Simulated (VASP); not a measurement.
# Al: relaxation of the cell

Al, Fm-3m (no. 225), 1 atom in the cell. LDA; PAW potentials Al (LDA set).

## Input

INCAR.step1:
```
SYSTEM = Al
PREC     = Accurate       ! precision mode
ENCUT    = 430            ! plane-wave cutoff, eV
EDIFF    = 1E-8           ! SCF threshold, eV
ISMEAR   = 1              ! smearing method
SIGMA    = 0.2            ! smearing width, eV
LREAL    = .FALSE.        ! projectors in reciprocal space
LASPH    = .TRUE.         ! aspherical terms in the spheres
ALGO     = Normal         ! electronic algorithm
NELM     = 120            ! most SCF steps
LWAVE    = .FALSE.        ! write WAVECAR
LCHARG   = .FALSE.        ! write CHGCAR
GGA      = CA             ! functional
IBRION   = 2              ! ionic algorithm
ISIF     = 3              ! what is computed and relaxed
NSW      = 60             ! ionic steps
EDIFFG   = -0.005         ! ionic threshold
KPAR     = 4             
```

INCAR.step2, as INCAR.step1 but for:
```
- EDIFFG = -0.005
+ EDIFFG = -0.001
```

KPOINTS:
```
k-points
0
Gamma
  17 17 17
```

POSCAR.step1:
```
Al
1.0
    0.0000000000      2.0248050000      2.0248050000
    2.0248050000      0.0000000000      2.0248050000
    2.0248050000      2.0248050000      0.0000000000
Al
1
Direct
    0.0000000000      0.0000000000      0.0000000000
```

Commands (each step's output is kept before the next begins):
```
cat potpaw_LDA.64/Al/POTCAR > POTCAR
cp INCAR.step1 INCAR
cp POSCAR.step1 POSCAR
mpirun -np 4 vasp_std > vasp.out
cp CONTCAR POSCAR
cp INCAR.step2 INCAR
mpirun -np 4 vasp_std > vasp.out
```

## Result

- Volume (A^3): 15.806
- Pressure left (GPa): 0.00
- Ionic steps: 4
- SCF steps in all: 32

Ionic steps:

| Step | Energy (eV) | Volume (A^3/atom) | Pressure (GPa) | SCF steps |
|---|---|---|---|---|
| 1 | -4.18470 | 16.6027 | -3.72 | 11 |
| 2 | -4.19416 | 15.6944 | 0.62 | 6 |
| 3 | -4.19438 | 15.8059 | 0.00 | 5 |
| 4 | -4.19432 | 15.8059 | 0.00 | 10 |

The volume after each pass is 15.8059, 15.8059 A^3/atom.

VASP 6.6.1 took 8.6 s on 4 cores (Intel Xeon Platinum 8488C (Sapphire Rapids)), a shared host.
